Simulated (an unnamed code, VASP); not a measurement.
## AlCo: VASP beside the unnamed code

Aim: how closely do two programs agree when they are given the same cell, functional and k mesh? The cell is taken from a series of runs on this material, whose earlier steps may have relaxed, scaled, displaced or heated it; both programs get it as it stands.

Method: plane waves, with VASP 6.6.1 beside it; PBEsol, in the unnamed code.

**1. Set-up**

The structure is orthorhombic, space group Cmmm (No. 65). The conventional cell has a = 3.985 Å, b = 4.111 Å, c = 2.794 Å, α = 90.00°, β = 90.00°, γ = 90.00°. Nearest to Al lie 8 Co at 2.43 to 2.49 Å. Nearest to Co lie 8 Al at 2.43 to 2.49 Å. Farther neighbours are not listed.

Structure file:

```xyz
2
Lattice="2.8622 0.0447 0.0000 0.0447 2.8622 0.0000 0.0000 0.0000 2.7936" Properties=species:S:1:pos:R:3 pbc="T T T"
Al    0.0000    0.0000    0.0000
Co    1.4534    1.4534    1.3968
```

**2. VASP: zone-centre phonons, PBEsol**

Second derivatives magnify differences that forces hide, and they need a tight electronic threshold.

Lines of VASP's logs that name or quote its potential files are left out.

File INCAR:

```
SYSTEM = AlCo
PREC = Accurate
ENCUT = 600
EDIFF = 1E-08
NELM = 120
ISMEAR = 1
SIGMA = 0.2
LREAL = .FALSE.
ALGO = Normal
GGA = PS
NBANDS = 12
LASPH = .TRUE.
LORBIT = 11
LWAVE = .FALSE.
LCHARG = .FALSE.
ISIF = 2
IBRION = 8
GGA_COMPAT = .FALSE.
KPAR = 2
```

File POSCAR:

```
AlCo
1.0
    2.8621820431      0.0446931522      0.0000000000
    0.0446931522      2.8621820431      0.0000000000
    0.0000000000      0.0000000000      2.7936221982
Al Co
1 1
Direct
    0.0000000000      0.0000000000      0.0000000000
    0.5000000000      0.5000000000      0.5000000000
```

File KPOINTS:

```
Automatic mesh
0
Gamma
16 16 16
0 0 0
```

PAW data sets: Al and Co (PBE family, release 64).

The run is started by

```sh
$ mpirun -np 2 vasp_std
```

Numbers of over 12 decimals in the logs are rounded to 6 here.

Log:

```text
[banner, memory and clock lines left out]
running    2 mpi-ranks, on    1 nodes
 distrk:  each k-point on    1 cores,    2 groups
 distr:  one band on    1 cores,    1 groups

 POSCAR found type information on POSCAR AlCo
 POSCAR found :  2 types and       2 ions
|                                                                             |
|               ----> ADVICE to this user running VASP <----                  |
|                                                                             |
|     You enforced a specific xc type in the INCAR file but a different       |
|     [... a line on the potential file left out ...]
|     I HOPE YOU KNOW WHAT YOU ARE DOING!                                     |
|                                                                             |

 LDA part: xc-table for (Slater+PW92), standard interpolation
 POSCAR, INCAR and KPOINTS ok, starting setup
 FFT: planning ... GRIDC
 FFT: planning ... GRID_SOFT
 FFT: planning ... GRID
 WAVECAR not read
 entering main loop
       N       E                     dE             d eps       ncg     rms          rms(c)
DAV:   1     0.391450818483E+02    0.39145E+02   -0.58147E+03 15840   0.118E+03
DAV:   2    -0.132042614394E+02   -0.52349E+02   -0.48325E+02 16220   0.191E+02
DAV:   3    -0.149412718483E+02   -0.17370E+01   -0.17205E+01 19092   0.411E+01
DAV:   4    -0.149684511890E+02   -0.27179E-01   -0.27170E-01 17684   0.461E+00
DAV:   5    -0.149693694684E+02   -0.91828E-03   -0.91825E-03 19396   0.936E-01    0.134E+01
DAV:   6    -0.180125691500E+02   -0.30432E+01   -0.69461E+01 17580   0.113E+02    0.184E+01
DAV:   7    -0.131063553239E+02    0.49062E+01   -0.32220E+01 17704   0.720E+01    0.192E+00
DAV:   8    -0.130761445170E+02    0.30211E-01   -0.21346E-01 17192   0.373E+00    0.118E+00
DAV:   9    -0.130618886837E+02    0.14256E-01   -0.22313E-02 21080   0.187E+00    0.324E-01
DAV:  10    -0.130613401176E+02    0.54857E-03   -0.48474E-04 18264   0.175E-01    0.139E-01
DAV:  11    -0.130613192378E+02    0.20880E-04   -0.22604E-05 19552   0.426E-02    0.127E-02
DAV:  12    -0.130613185710E+02    0.66679E-06   -0.17675E-06 21124   0.135E-02    0.558E-03
DAV:  13    -0.130613185039E+02    0.67087E-07   -0.17009E-07 18900   0.334E-03    0.109E-03
DAV:  14    -0.130613185377E+02   -0.33820E-07   -0.46460E-09 10956   0.647E-04    0.335E-04
DAV:  15    -0.130613185461E+02   -0.83447E-08   -0.88159E-10  9100   0.297E-04
   1 F= -.13061319E+02 E0= -.13061489E+02  d E =0.511816E-03
 Linear response reoptimize wavefunctions to high precision
DAV:   1    -0.130613185484E+02   -0.23698E-08   -0.24955E-10 10220   0.152E-04
DAV:   2    -0.130613185484E+02    0.14779E-11   -0.47194E-11  8804   0.767E-05
 Linear response DOF=           4
 Linear response progress:
  Degree of freedom:   1/  4
       N       E                     dE             d eps       ncg     rms          rms(c)
RMM:   1    -0.614809239313E-02   -0.61481E-02    0.21517E-03 63330   0.639E-01
RMM:   2    -0.583659571551E-02    0.31150E-03   -0.11061E-04 42084   0.230E-01    0.610E-02
RMM:   3    -0.582208071759E-02    0.14515E-04   -0.12254E-04 45550   0.852E-02    0.296E-02
RMM:   4    -0.590104847711E-02   -0.78968E-04   -0.46084E-05 45539   0.501E-02    0.607E-03
RMM:   5    -0.590749141887E-02   -0.64429E-05   -0.29251E-06 46769   0.126E-02    0.214E-03
RMM:   6    -0.590905737799E-02   -0.15660E-05   -0.15117E-07 47308   0.297E-03    0.847E-04
RMM:   7    -0.590899940628E-02    0.57972E-07   -0.23945E-08 44768   0.134E-03    0.684E-04
RMM:   8    -0.590888197018E-02    0.11744E-06   -0.27785E-09 49379   0.490E-04    0.305E-04
RMM:   9    -0.590920369916E-02   -0.32173E-06   -0.93754E-10 49554   0.149E-04    0.482E-05
RMM:  10    -0.590918916063E-02    0.14539E-07   -0.36527E-11 49757   0.552E-05    0.195E-05
RMM:  11    -0.590921643623E-02   -0.27276E-07   -0.65871E-11 49664   0.234E-05    0.538E-06
RMM:  12    -0.590921576381E-02    0.67243E-09   -0.26804E-11 53231   0.105E-05    0.131E-06
 first order change of Fermi-energy   0.74266E-04
 force on displaced ion       1 direction 1 :  -7.442   1.044   0.000
 Linear response progress:
  Degree of freedom:   2/  4
       N       E                     dE             d eps       ncg     rms          rms(c)
RMM:   1    -0.570495579434E-02   -0.57050E-02    0.52260E-04 35212   0.597E-01
RMM:   2    -0.542177682087E-02    0.28318E-03   -0.13865E-04 23833   0.210E-01    0.565E-02
RMM:   3    -0.541603977151E-02    0.57370E-05   -0.95243E-05 25555   0.754E-02    0.284E-02
RMM:   4    -0.549077364869E-02   -0.74734E-04   -0.38133E-05 25541   0.457E-02    0.569E-03
RMM:   5    -0.549707030348E-02   -0.62967E-05   -0.21611E-06 26181   0.113E-02    0.216E-03
RMM:   6    -0.549876443493E-02   -0.16941E-05    0.21984E-08 25987   0.282E-03    0.788E-04
RMM:   7    -0.549873957122E-02    0.24864E-07   -0.22287E-08 24511   0.137E-03    0.546E-04
RMM:   8    -0.549862060754E-02    0.11896E-06   -0.72329E-09 27953   0.449E-04    0.288E-04
RMM:   9    -0.549893546398E-02   -0.31486E-06    0.49305E-12 27635   0.131E-04    0.109E-05
RMM:  10    -0.549890449186E-02    0.30972E-07    0.18769E-10 28584   0.485E-05    0.129E-05
RMM:  11    -0.549891908711E-02   -0.14595E-07   -0.21428E-10 27719   0.153E-05    0.405E-06
RMM:  12    -0.549891714661E-02    0.19405E-08   -0.34066E-11 27841   0.751E-06    0.345E-07
 first order change of Fermi-energy   0.11390E-03
 force on displaced ion       1 direction 3 :  -0.000   0.000  -7.452
 Linear response progress:
  Degree of freedom:   3/  4
       N       E                     dE             d eps       ncg     rms          rms(c)
RMM:   1    -0.168049619422E+00   -0.16805E+00   -0.10562E-01 42023   0.259E+00
RMM:   2    -0.167687599318E+00    0.36202E-03   -0.26004E-03 42222   0.535E-01    0.165E-01
RMM:   3    -0.167631325140E+00    0.56274E-04   -0.17420E-04 44344   0.109E-01    0.986E-02
RMM:   4    -0.168000388573E+00   -0.36906E-03   -0.20784E-04 47189   0.109E-01    0.722E-03
RMM:   5    -0.167967658909E+00    0.32730E-04   -0.50770E-06 48877   0.229E-02    0.488E-03
RMM:   6    -0.167946204588E+00    0.21454E-04   -0.33236E-07 43768   0.691E-03    0.345E-03
RMM:   7    -0.167922598934E+00    0.23606E-04   -0.11986E-07 41628   0.499E-03    0.284E-04
RMM:   8    -0.167918452045E+00    0.41469E-05   -0.20944E-08 50741   0.127E-03    0.864E-05
RMM:   9    -0.167918362627E+00    0.89417E-07   -0.29693E-09 52342   0.304E-04    0.327E-05
RMM:  10    -0.167918525312E+00   -0.16268E-06   -0.13009E-09 51463   0.882E-05    0.166E-05
RMM:  11    -0.167918517015E+00    0.82974E-08   -0.12931E-09 51700   0.421E-05    0.236E-06
 first order change of Fermi-energy  -0.62841E-03
 force on displaced ion       2 direction 1 :  -7.444   1.043   0.000
 Linear response progress:
  Degree of freedom:   4/  4
       N       E                     dE             d eps       ncg     rms          rms(c)
RMM:   1    -0.167186028385E+00   -0.16719E+00   -0.10410E-01 23618   0.259E+00
RMM:   2    -0.167048151054E+00    0.13788E-03   -0.26404E-03 23656   0.528E-01    0.167E-01
RMM:   3    -0.166934568742E+00    0.11358E-03   -0.17152E-04 24861   0.111E-01    0.100E-01
RMM:   4    -0.167261632321E+00   -0.32706E-03   -0.24209E-04 26287   0.118E-01    0.811E-03
RMM:   5    -0.167239281085E+00    0.22351E-04   -0.60541E-06 27041   0.264E-02    0.643E-03
RMM:   6    -0.167225642132E+00    0.13639E-04   -0.35321E-07 24502   0.670E-03    0.497E-03
RMM:   7    -0.167175952093E+00    0.49690E-04   -0.25770E-07 24361   0.583E-03    0.585E-04
RMM:   8    -0.167175971044E+00   -0.18951E-07   -0.28375E-08 27896   0.148E-03    0.344E-04
RMM:   9    -0.167178895776E+00   -0.29247E-05   -0.95943E-09 26698   0.808E-04    0.110E-04
RMM:  10    -0.167177786745E+00    0.11090E-05   -0.32295E-09 28094   0.279E-04    0.251E-05
RMM:  11    -0.167177854977E+00   -0.68232E-07   -0.22967E-09 29015   0.785E-05    0.893E-06
RMM:  12    -0.167177932429E+00   -0.77452E-07   -0.24487E-09 28933   0.440E-05    0.245E-06
RMM:  13    -0.167177925627E+00    0.68017E-08   -0.25127E-09 28764   0.273E-05    0.102E-06
 first order change of Fermi-energy   0.25353E-02
 force on displaced ion       2 direction 3 :   0.000   0.000  -7.450
 Linear response finished
```

From OUTCAR (step 2):

```text
ion  position               nearest neighbor table
   1  0.000  0.000  0.000-   2 2.43   2 2.43   2 2.43   2 2.43   2 2.49   2 2.49   2 2.49   2 2.49

  LATTYP: Found a base centered orthorhombic cell.
 ALAT       =     3.9845310013
 B/A-ratio  =     1.0317255215
 C/A-ratio  =     0.7011169438

 Subroutine GETGRP returns: Found  8 space group operations
 (whereof  8 operations were pure point group operations)

The static configuration has the point symmetry D_2h.

 Found    657 irreducible k-points:

   k-points           NKPTS =    657   k-points in BZ     NKDIM =    657   number of bands    NBANDS=     12

   dimension x,y,z NGX =    24 NGY =   24 NGZ =   24
   dimension x,y,z NGXF=    48 NGYF=   48 NGZF=   48

   ENCUT  =  600.0 eV  44.10 Ry    6.64 a.u.   5.72  5.72  5.58*2*pi/ulx,y,z

   NELECT =      12.0000    total number of electrons

 k-points in reciprocal lattice and weights: Automatic mesh
   0.00000000  0.00000000  0.00000000       0.000
   0.06250000 -0.00000000  0.00000000       0.001
   0.12500000 -0.00000000  0.00000000       0.001
   0.18750000  0.00000000  0.00000000       0.001
   0.25000000 -0.00000000  0.00000000       0.001
   0.31250000  0.00000000  0.00000000       0.001
   0.37500000  0.00000000  0.00000000       0.001
   0.43750000 -0.00000000  0.00000000       0.001
   0.50000000 -0.00000000  0.00000000       0.000
[...]
-0.43750000  0.43750000  0.50000000       0.000
   0.50000000  0.50000000  0.50000000       0.000

 average (electrostatic) potential at core
       1 -68.7816       2 -77.4763

  Total       -0.6402727     -0.6402727      0.0100037     -0.6494515      0.0000000      0.0000000
  in kB      -44.8352200    -44.8352200      0.7005086    -45.4779663      0.0000000      0.0000000
  external PRESSURE =     -29.6566438 kB  Pullay stress =       0.0000000 kB

  energy-cutoff  :      600.00
  volume of cell :       22.88
      direct lattice vectors                 reciprocal lattice vectors
     2.862182043  0.044693152  0.000000000     0.349468998 -0.005456980  0.000000000
     0.044693152  2.862182043  0.000000000    -0.005456980  0.349468998  0.000000000
     0.000000000  0.000000000  2.793622198     0.000000000  0.000000000  0.357958209

 POSITION                                       TOTAL-FORCE (eV/Angst)
 -----------------------------------------------------------------------------------
      0.00000      0.00000      0.00000        -0.000000      0.000000      0.000000
      1.45344      1.45344      1.39681         0.000000      0.000000      0.000000
 -----------------------------------------------------------------------------------
    total drift:                                0.000000     -0.000000     -0.000000

 Eigenvectors and eigenvalues of the dynamical matrix
 ----------------------------------------------------

   1 f  =   10.586083 THz    66.514321 2PiTHz  353.113717 cm-1    43.780501 meV
             X         Y         Z           dx          dy          dz
      0.000000  0.000000  0.000000     0.585629   -0.585629    0.000000
      1.453438  1.453438  1.396811    -0.396281    0.396281   -0.000000

   2 f  =    9.919406 THz    62.325463 2PiTHz  330.875754 cm-1    41.023347 meV
             X         Y         Z           dx          dy          dz
      0.000000  0.000000  0.000000     0.000000    0.000000    0.828261
      1.453438  1.453438  1.396811     0.000000   -0.000000   -0.560343

   3 f  =    9.192651 THz    57.759129 2PiTHz  306.633826 cm-1    38.017732 meV
             X         Y         Z           dx          dy          dz
      0.000000  0.000000  0.000000     0.585607    0.585607   -0.000000
      1.453438  1.453438  1.396811    -0.396314   -0.396314   -0.000000

   4 f/i=    0.000346 THz     0.002175 2PiTHz    0.011547 cm-1     0.001432 meV
             X         Y         Z           dx          dy          dz
      0.000000  0.000000  0.000000    -0.396281    0.396281   -0.000000
      1.453438  1.453438  1.396811    -0.585629    0.585629   -0.000000

   5 f/i=    0.000664 THz     0.004173 2PiTHz    0.022153 cm-1     0.002747 meV
             X         Y         Z           dx          dy          dz
      0.000000  0.000000  0.000000    -0.000000   -0.000000    0.560343
      1.453438  1.453438  1.396811    -0.000000   -0.000000    0.828261

   6 f/i=    0.000816 THz     0.005126 2PiTHz    0.027214 cm-1     0.003374 meV
             X         Y         Z           dx          dy          dz
      0.000000  0.000000  0.000000     0.396314    0.396314    0.000000
      1.453438  1.453438  1.396811     0.585607    0.585607    0.000000

 ELASTIC MODULI CONTR FROM IONIC RELAXATION (kBar)
 Direction    XX          YY          ZZ          XY          YZ          ZX
 --------------------------------------------------------------------------------
 XX           0.0000      0.0000      0.0000      0.0000      0.0000      0.0000
 YY           0.0000      0.0000      0.0000      0.0000      0.0000      0.0000
 ZZ           0.0000      0.0000      0.0000      0.0000      0.0000      0.0000
 XY           0.0000      0.0000      0.0000      0.0000      0.0000      0.0000
 YZ           0.0000      0.0000      0.0000      0.0000      0.0000      0.0000
 ZX           0.0000      0.0000      0.0000      0.0000      0.0000      0.0000
 --------------------------------------------------------------------------------
```

This run has no spin polarisation, so a moment on Co, if there is one, isn't seen.

[end of part 1 of 2]

[Lines on the potential files, build, host, timing and source positions are cut from VASP's logs without a mark.]

[Logs are printed without paths, hosts, clocks, repeated set-up lines and the standing remarks that a program may print on its own settings, such as how far it seeks lower states.]

[Hosts, paths, dates, database ids (printed as entryN), source tags and the programs' standing remarks are cut or masked in the printed files.]

[VASP runs that did not converge can be left out without a line of their own.]
